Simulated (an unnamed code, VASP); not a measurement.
**SrCl2 (Fm-3m) in two plane-wave programs**

Aim: how closely do two programs agree when they are given the same cell, functional and k mesh? The cell is taken from a series of runs on this material, whose earlier steps may have relaxed, scaled, displaced or heated it; both programs get it as it stands.

Program: the unnamed code. Level of theory: plane waves, with VASP 6.6.1 beside it; PBE0. Results are calculated unless marked as measured.

## (1) Starting point

Symmetry: Fm-3m, No. 225, cubic system. The conventional cell has a = 7.039 Å, b = 7.039 Å, c = 7.039 Å, α = 90.00°, β = 90.00°, γ = 90.00°. Nearest to Sr lie 8 Cl at 3.05 Å. Nearest to Cl lie 4 Sr at 3.05 Å. Farther neighbours and most contacts between anions are not listed.

## (2) the unnamed code: single point, PBE0

The unnamed code runs on its default PAW (the set named soft_2) files.

A single point takes one fixed geometry, so differences don't come from the geometry; what else differs is listed under the comparison.

input.yaml reads:

```yaml
crystal:
  lattice:
    - [0.0, 3.51938633, 3.51938633]
    - [3.51938633, 0.0, 3.51938633]
    - [3.51938633, 3.51938633, 0.0]
  atoms:
    - { symbol: Sr, position: [0.0, 0.0, 0.0] }
    - { symbol: Cl, position: [0.75, 0.75, 0.75] }
    - { symbol: Cl, position: [0.25, 0.25, 0.25] }
basis:
  ecutwfc: 420.0
  ecutrho_ratio: 4
  xc_grid: 2
  fft_grid_basis: typed
  precision: f64
kpoints:
  mp_grid: { grid: [2, 2, 2] }
  band_path: { path: [VBM, CBM], npoints: 1 }
hamiltonian:
  xc: pbe0
  pseudopotentials: { kind: paw }
scf:
  max_iter: 100
  occupations: { method: fixed }
output:
  forces: true
checkpoint:
  write: "../host.hyb.run"
  compress: false
  write_wavefunctions: true
  write_every: 100000
```

The run is started by

```sh
$ dft run input.yaml --threads 4 --pin off --max-ram 9420MiB --backend cpu --events-out ev --progress --plain --runs-dir out
```

Numbers of over 12 decimals in the logs are rounded to 6 here.

Log:

```text
Engine: dft, aarch64-unknown-linux-gnu
Pseudopotentials: kind: paw
Pseudopotential: Sr, paw, valence charge 10, recommended cutoff 420 eV (normal), Sr.paw
Pseudopotential: Cl, paw, valence charge 7, recommended cutoff 420 eV (normal), Cl.paw
Functional definition: PBE0
  parameter a = 0.25
  parameter kappa = 0.804
  parameter beta = 0.066725
  exchange = (1 - a)*pbe_x(kappa = kappa, mu = beta*pi^2/3) + a*exact_x
  correlation = pbe_c(beta = beta)
davidson cushion auto → on  (no smearing: the cushion is to keep the highest requested band from converging to the state above it; pin scf.eigensolver.cushion to override)
Crystal: 3 atoms, lattice volume = 87.183 Å³
Basis set: ecut = 420 eV, 1687 PW (Γ), exchange–correlation on 72×72×72 points (8 copies of the dense FFT grid, shifted against one another)
Bands: 16, of which v1, the nominal top of the filled ones, is band 12 counted from 1 (11 counted from 0)
Symmetry: 48 space group operations
Space group: Fm-3m (ITA 225), of the structure as read, at distance tolerance 4.4e-5 Å
k-points: 3 of 8
Non-local potential: Sr, projectors of the file, l = 0: 3, l = 1: 2, l = 2: 2
Non-local potential: Cl, projectors of the file, l = 0: 2, l = 1: 2, l = 2: 2
PAW form: soft (Blöchl's): semilocal exchange-correlation on the pseudo side does not see the compensation charge
PAW frozen core: Sr, regenerated for the run's functional, and the local potential with it (the file was generated under x = pbe(κ = 0.804, μ = 0.219515), c = pbe(β = 0.066725))
PAW frozen core: Cl, regenerated for the run's functional, and the local potential with it (the file was generated under x = pbe(κ = 0.804, μ = 0.219515), c = pbe(β = 0.066725))
PAW one-centre angular grid: Sr, 110 points (default); XC on 64 Gauss nodes
PAW one-centre angular grid: Cl, 110 points (default); XC on 64 Gauss nodes
Initial density: superposition of atomic densities (neutral atoms: chi_scale 0, normalization atom), corrected by the library's trained network
Initial wavefunctions: pseudopotential atomic-orbital guess
Functional: x = pbe(κ = 0.804, μ = 0.219515), c = pbe(β = 0.066725), warm-up for x = 0.75 pbe(κ = 0.804, μ = 0.219515) + 0.25 exact, c = pbe(β = 0.066725)
SCF iter   1: F=—  HF=-5710.694166 eV  |F-HF|=—  |Δ(HF+E_count)|=         —  Δρ=7.13e-4  dr2=3.47e-4  ethr=1.77e-3  ⟨swp⟩=2.0  Hψ=355  notcnv=0
preconditioner: auto → none  [insulator: Δε(μ)=5.233 eV  Ē_g=14.112 eV  n_scr=14 (ndim 8)  ℏωp=18.7 eV  f_vac=0.095]
iter 2 solved again at ethr=8.74e-8 eV; its pass at ethr=1.45e-6 eV (dr2=2.10e-5 eV) is discarded
SCF iter   2: F=-5710.694138 eV  HF=-5710.694097 eV  |F-HF|=4.02e-5  |Δ(HF+E_count)|=   6.84e-5  Δρ=2.27e-4  dr2=2.11e-5  ethr=8.74e-8  ⟨swp⟩=3.0  Hψ=293  notcnv=0
SCF 1 stopped early in 2 iterations: F = -5710.694138 eV  dr2 = 2.11e-5
  greatest PAW one-centre occupation: 0.986 electrons in one spin orbital (limit 2), on the Sr atom at site 0 (counted from 0), in its partial waves of l = 0
Initial density: handed on by an earlier stage of this run
Initial wavefunctions: those handed on with the density
Functional: x = 0.75 pbe(κ = 0.804, μ = 0.219515) + 0.25 exact, c = pbe(β = 0.066725)
Frozen-core exchange: fock
SCF iter   1: F=—  HF=-5715.139958 eV  |F-HF|=—  |Δ(HF+E_count)|=         —  Δρ=2.96e-3  dr2=6.88e-3  ethr=8.80e-7  ⟨swp⟩=7.0  Hψ=252  notcnv=0
preconditioner: auto → none  [insulator: Δε(μ)=7.261 eV  Ē_g=16.823 eV  n_scr=14 (ndim 8)  ℏωp=18.7 eV  f_vac=0.096]
SCF iter   2: F=—  HF=-5715.137406 eV  |F-HF|=—  |Δ(HF+E_count)|=   2.55e-3  Δρ=1.37e-3  dr2=1.41e-3  ethr=8.80e-7  ⟨swp⟩=5.0  Hψ=185  notcnv=0
SCF iter   3: F=—  HF=-5715.142742 eV  |F-HF|=—  |Δ(HF+E_count)|=   5.34e-3  Δρ=5.20e-4  dr2=3.95e-4  ethr=8.80e-7  ⟨swp⟩=4.0  Hψ=168  notcnv=0
SCF iter   4: F=—  HF=-5715.142603 eV  |F-HF|=—  |Δ(HF+E_count)|=   1.39e-4  Δρ=9.05e-5  dr2=1.51e-5  ethr=8.80e-7  ⟨swp⟩=4.0  Hψ=145  notcnv=0
SCF iter   5: F=—  HF=-5715.142732 eV  |F-HF|=—  |Δ(HF+E_count)|=   1.29e-4  Δρ=7.70e-5  dr2=8.78e-6  ethr=1.95e-8  ⟨swp⟩=4.0  Hψ=162  notcnv=0
SCF iter   6: F=-5715.142729 eV  HF=-5715.142729 eV  |F-HF|=2.47e-7  |Δ(HF+E_count)|=   2.70e-6  Δρ=9.54e-6  dr2=2.02e-7  ethr=1.95e-8  ⟨swp⟩=4.0  Hψ=145  notcnv=0
SCF 2 stopped early in 6 iterations: F = -5715.142729 eV  dr2 = 2.02e-7
  greatest PAW one-centre occupation: 0.987 electrons in one spin orbital (limit 2), on the Sr atom at site 0 (counted from 0), in its partial waves of l = 0
hybrid outer 1: dexx = +6.668e-3 eV, tail = 8.05e-6 eV
Frozen-core exchange: fock
SCF iter   1: F=—  HF=-5715.142733 eV  |F-HF|=—  |Δ(HF+E_count)|=         —  Δρ=3.41e-5  dr2=6.80e-7  ethr=1.68e-7  ⟨swp⟩=3.0  Hψ=124  notcnv=0
preconditioner: auto → none  [insulator: Δε(μ)=7.256 eV  Ē_g=16.810 eV  n_scr=14 (ndim 8)  ℏωp=18.7 eV  f_vac=0.100]
SCF iter   2: F=-5715.142732 eV  HF=-5715.142732 eV  |F-HF|=2.94e-9  |Δ(HF+E_count)|=   1.90e-7  Δρ=1.05e-5  dr2=3.96e-8  ethr=2.37e-9  ⟨swp⟩=3.7  Hψ=147  notcnv=0
SCF 3 converged in 2 iterations: F = -5715.142732 eV  dr2 = 3.96e-8
  Residual-converged pass: ⟨swp⟩=3.0  Hψ=119  notcnv=0  max |occ|·‖R‖ = 6.5e-6 eV (tolerance 6.7e-6 eV)  dr2=4.00e-8  dr2_onsite=3.10e-9  max |Δocc| = 0.0e0
hybrid outer 2: dexx = +1.630e-7 eV, tail = 8.90e-8 eV, Δε = 9.06e-4 eV (about 9.78e-5 eV left of the loop's levels)
NSCF: frozen V_eff on 16 k-points
NSCF: frozen V_eff on 16 k-points
[...]
hybrid SCF converged: 2 outer / 8 inner (+2 warm-up), last move |dexx| = 1.63e-7 eV, tail = 8.90e-8 eV
Stability not checked: this state was not tested for a lower state beside it, because the functional holds exact exchange (a hybrid, or Hartree-Fock), whose exchange loop this test does not read (fock_operator; see scf.lower_state_search)
Free energy (F): -5715.142733 eV
Frozen-core exchange: fock
Harris-Foulkes:  -5715.142733 eV  (|F-HF|=2.94e-9)
Internal energy: -5715.142733 eV  (E = F + TS)
E sigma→0 (E₀):  -5715.142733 eV
Fermi energy:    1.543162 eV
--- Per-component energies (eV) ---
  E_band       = -199.253237
  E_kinetic    = 567.528409
  E_local      = -1196.364323  (includes V_loc(G=0)·N_el)
  E_nonlocal   = 257.836903
  E_hartree    = 330.308007
  E_xc         = -299.376725
  E_vxc        = -314.499121  (∫ρ·V_xc dr)
  E_exx        = -64.195569  (= α·E_x^exact, valence–valence)
  E_paw        = -4042.822885  (= ΣΔE_a)
  E_vpaw       = -45.981669  (= ΣTr[D̂ρ^β])
  E_aug_tail   = 0.000178  (compensation charges beyond the density's cutoff)
  E_ewald      = -1267.490597
  E_core_change = -0.566130  (= ΣΔE_core)
  E_smearing   = -0.000000  (= −TS)
  E_closure    = -0.000000  (closes the sum)
  Σ components = -5715.142733   (vs F -5715.142733, Δ=0.00e0)
--- Forces (eV/Å), atoms counted from 1 ---
  atom   1  Sr     0.00000000     0.00000000    -0.00000000
  atom   2  Cl     0.00000000    -0.00000000    -0.00000000
  atom   3  Cl     0.00000000     0.00000000     0.00000000
  max |Σ_I F_I| component: 1.39e-17 eV/Å
--- Band table (eV) ---
  k-point 0: bands = [... 8 lower, -0.6542, 1.1820, 1.1820, 1.1820, 8.7991, 9.8422]
  k-point 1: bands = [... 8 lower, -0.0036, 0.1750, 0.4353, 0.4353, 10.4908, 10.4908]
  k-point 2: bands = [... 8 lower, -0.4438, 1.1445, 1.1445, 1.5432, 9.1274, 10.8006]
  guard bands above this table: 2 of the run's 16 bands. The solve was not asked for them (output.publish_guard_bands: true or output.eigenvalues: true publishes all)
```

Wall time 32 s (4 threads of Arm Neoverse V1, shared host); peak memory 0.53 GiB.

In the SCF lines HF is the Harris–Foulkes energy and dr2 the Hartree energy of the density residual, in eV; the loop may stop once dr2 is under the threshold and the program's other checks hold. Hψ counts applications of the Hamiltonian.

## (3) VASP: single point, PBE0

The same cell, functional and mesh now go to VASP, with its own data sets.

Lines of VASP's logs that name or quote its potential files are left out.

The run reads the wave functions of an earlier VASP run, which isn't shown here.

INCAR reads:

```
SYSTEM = SrCl2
PREC = Accurate
ENCUT = 400
EDIFF = 1E-06
NELM = 100
ISMEAR = 0
SIGMA = 0.01
LREAL = .FALSE.
ALGO = Normal
LHFCALC = .TRUE.
AEXX = 0.25
GGA = PE
LASPH = .TRUE.
NBANDS = 18
PRECFOCK = Fast
LORBIT = 11
LWAVE = .FALSE.
LCHARG = .FALSE.
NCORE = 4
ISIF = 2
```

POSCAR reads:

```
SrCl2
1.0
    0.0000000000      3.5193863300      3.5193863300
    3.5193863300      0.0000000000      3.5193863300
    3.5193863300      3.5193863300      0.0000000000
Sr Cl
1 2
Direct
    0.0000000000      0.0000000000      0.0000000000
    0.7500000000      0.7500000000      0.7500000000
    0.2500000000      0.2500000000      0.2500000000
```

KPOINTS reads:

```
Automatic mesh
0
Gamma
2 2 2
0 0 0
```

The projector-augmented-wave data sets are Sr_sv and Cl (PBE family, release 64).

The run is started by

```sh
$ mpirun -np 4 vasp_std
```

Log:

```text
[banner, memory and clock lines left out]
running    4 mpi-ranks, on    1 nodes
 distrk:  each k-point on    4 cores,    1 groups
 distr:  one band on    4 cores,    1 groups

 POSCAR found type information on POSCAR SrCl
 POSCAR found :  2 types and       3 ions
 LDA part: xc-table for (Slater+PW92), standard interpolation
 found WAVECAR, reading the header
 POSCAR, INCAR and KPOINTS ok, starting setup
 FFT: planning ... GRIDC
 FFT: planning ... GRID_SOFT
 FFT: planning ... GRID
 reading WAVECAR
 the WAVECAR file was read successfully
 initial charge from wavefunction
 entering main loop
       N       E                     dE             d eps       ncg     rms          rms(c)
DAV:   1    -0.156579577317E+02   -0.15658E+02   -0.25472E-01   126   0.376E+00    0.186E+00
DAV:   2    -0.156624329089E+02   -0.44752E-02   -0.16806E-02   138   0.763E-01    0.120E+00
DAV:   3    -0.156616837799E+02    0.74913E-03   -0.85972E-04   114   0.228E-01    0.666E-01
DAV:   4    -0.156614049392E+02    0.27884E-03   -0.43852E-04   122   0.144E-01    0.357E-01
DAV:   5    -0.156613375104E+02    0.67429E-04   -0.16260E-04   146   0.800E-02    0.192E-01
DAV:   6    -0.156613186946E+02    0.18816E-04   -0.37081E-05   154   0.389E-02    0.104E-01
DAV:   7    -0.156613125979E+02    0.60966E-05   -0.10772E-05   162   0.224E-02    0.582E-02
DAV:   8    -0.156613106053E+02    0.19926E-05   -0.32741E-06   146   0.123E-02    0.327E-02
DAV:   9    -0.156613099711E+02    0.63423E-06   -0.72844E-07   114   0.692E-03
   1 F= -.15661310E+02 E0= -.15661310E+02  d E =-.129221E-50
```

OUTCAR, selected parts (step 3):

```text
ion  position               nearest neighbor table
   1  0.000  0.000  0.000-   2 3.05   3 3.05   2 3.05   2 3.05   2 3.05   3 3.05   3 3.05   3 3.05

  LATTYP: Found a face centered cubic cell.
 ALAT       =     7.0387726600

 Subroutine GETGRP returns: Found 48 space group operations
 (whereof 48 operations were pure point group operations)

The static configuration has the point symmetry O_h .

 Found      3 irreducible k-points:

   k-points           NKPTS =      3   k-points in BZ     NKDIM =      8   number of bands    NBANDS=     18

   dimension x,y,z NGX =    32 NGY =   32 NGZ =   32
   dimension x,y,z NGXF=    64 NGYF=   64 NGZF=   64

   ENCUT  =  400.0 eV  29.40 Ry    5.42 a.u.   8.12  8.12  8.12*2*pi/ulx,y,z

   NELECT =      24.0000    total number of electrons

 k-points in reciprocal lattice and weights: Automatic mesh
   0.00000000  0.00000000  0.00000000       0.125
   0.50000000  0.00000000  0.00000000       0.500
   0.50000000  0.50000000  0.00000000       0.375

  exchange ACFDT corr.  =         0.00000000  see jH, gK, PRB 81, 115126

 average (electrostatic) potential at core
       1 -34.3310       2 -88.9607       3 -88.9607

 E-fermi :  -1.2667

 k-point     1 :       0.0000    0.0000    0.0000
  band No.  band energies     occupation
    ...
      8      -3.5586      2.00000
      9      -3.5586      2.00000
     10      -1.7325      2.00000
     11      -1.7325      2.00000
     12      -1.7325      2.00000
     13       5.9421      0.00000
     14       6.9718      0.00000
     15       6.9718      0.00000
     16       9.7572      0.00000
     17       9.7572      0.00000
    ...

 k-point     2 :       0.5000    0.0000    0.0000
  band No.  band energies     occupation
    ...
      8      -2.9608      2.00000
      9      -2.9118      2.00000
     10      -2.7344      2.00000
     11      -2.4760      2.00000
     12      -2.4760      2.00000
     13       7.6114      0.00000
     14       7.6114      0.00000
     15       8.4340      0.00000
     16       8.4912      0.00000
     17       9.5142      0.00000
    ...

 k-point     3 :       0.5000    0.5000    0.0000
  band No.  band energies     occupation
    ...
      8      -3.3502      2.00000
      9      -3.3502      2.00000
     10      -1.7723      2.00000
     11      -1.7723      2.00000
     12      -1.3721      2.00000
     13       6.2605      0.00000
     14       7.9279      0.00000
     15       8.5730      0.00000
     16       8.9700      0.00000
     17       8.9700      0.00000
    ...

  Total       -0.3334073     -0.3334073     -0.3334073      0.0000000     -0.0000000      0.0000000
  in kB       -6.1270992     -6.1270992     -6.1270992      0.0000000     -0.0000000      0.0000000
  external PRESSURE =      -6.1270992 kB  Pullay stress =       0.0000000 kB

  energy-cutoff  :      400.00
  volume of cell :       87.18
      direct lattice vectors                 reciprocal lattice vectors
     0.000000000  3.519386330  3.519386330    -0.142070223  0.142070223  0.142070223
     3.519386330  0.000000000  3.519386330     0.142070223 -0.142070223  0.142070223
     3.519386330  3.519386330  0.000000000     0.142070223  0.142070223 -0.142070223

 POSITION                                       TOTAL-FORCE (eV/Angst)
 -----------------------------------------------------------------------------------
      0.00000      0.00000      0.00000         0.000000     -0.000000      0.000000
      5.27908      5.27908      5.27908         0.000000     -0.000000      0.000000
      1.75969      1.75969      1.75969        -0.000000      0.000000     -0.000000
 -----------------------------------------------------------------------------------
    total drift:                               -0.000008      0.000010      0.000001

  FREE ENERGIE OF THE ION-ELECTRON SYSTEM (eV)
  ---------------------------------------------------
  free  energy   TOTEN  =       -15.6613099711 eV

  energy  without entropy=      -15.6613099711  energy(sigma->0) =      -15.66130997

 total charge
# of ion       s       p       d       tot
------------------------------------------
    1        1.993   5.817   0.122   7.932
    2        1.584   3.599   0.000   5.183
    3        1.584   3.599   0.000   5.183
--------------------------------------------------
tot          5.161  13.015   0.122  18.298
```

The k-mesh is coarse for unscreened exact exchange, which converges slowly with it.

## (4) Differences

Known differences besides the potentials themselves: exact exchange at q = 0 is treated differently, which shows on coarse meshes; VASP keeps PBE cores, the unnamed code makes them for the functional; fixed occupations in the unnamed code, narrow Gaussian smearing in VASP; the cutoff is 420 eV in the unnamed code and 400 eV in VASP; VASP takes a coarser grid for exact exchange (PRECFOCK = Fast). Total energies have different zeros and are not compared.

Compared:

```csv
quantity,unnamed code,VASP,difference
gap on the k mesh (eV),7.256,7.314,-0.058
```

A gap on the mesh is an upper bound, since the band edges may lie between its points.

## (5) Outcome

```json
{"difference in gap on the k mesh (single point, PBE0)": "-0.058 eV"}
```

The difference in gap on the k mesh is -0.058 eV (single point, PBE0), within the 0.08 eV picked in this series as the mark of a large difference. How closely two codes agree says nothing of how well the functional describes the real material.

[Lines on the potential files, build, host, timing and source positions are cut from VASP's logs without a mark.]

[Logs are printed without paths, hosts, clocks, repeated set-up lines and the standing remarks that a program may print on its own settings, such as how far it seeks lower states.]

[Hosts, paths, dates, database ids (printed as entryN), source tags and the programs' standing remarks are cut or masked in the printed files.]

[VASP runs that did not converge can be left out without a line of their own.]
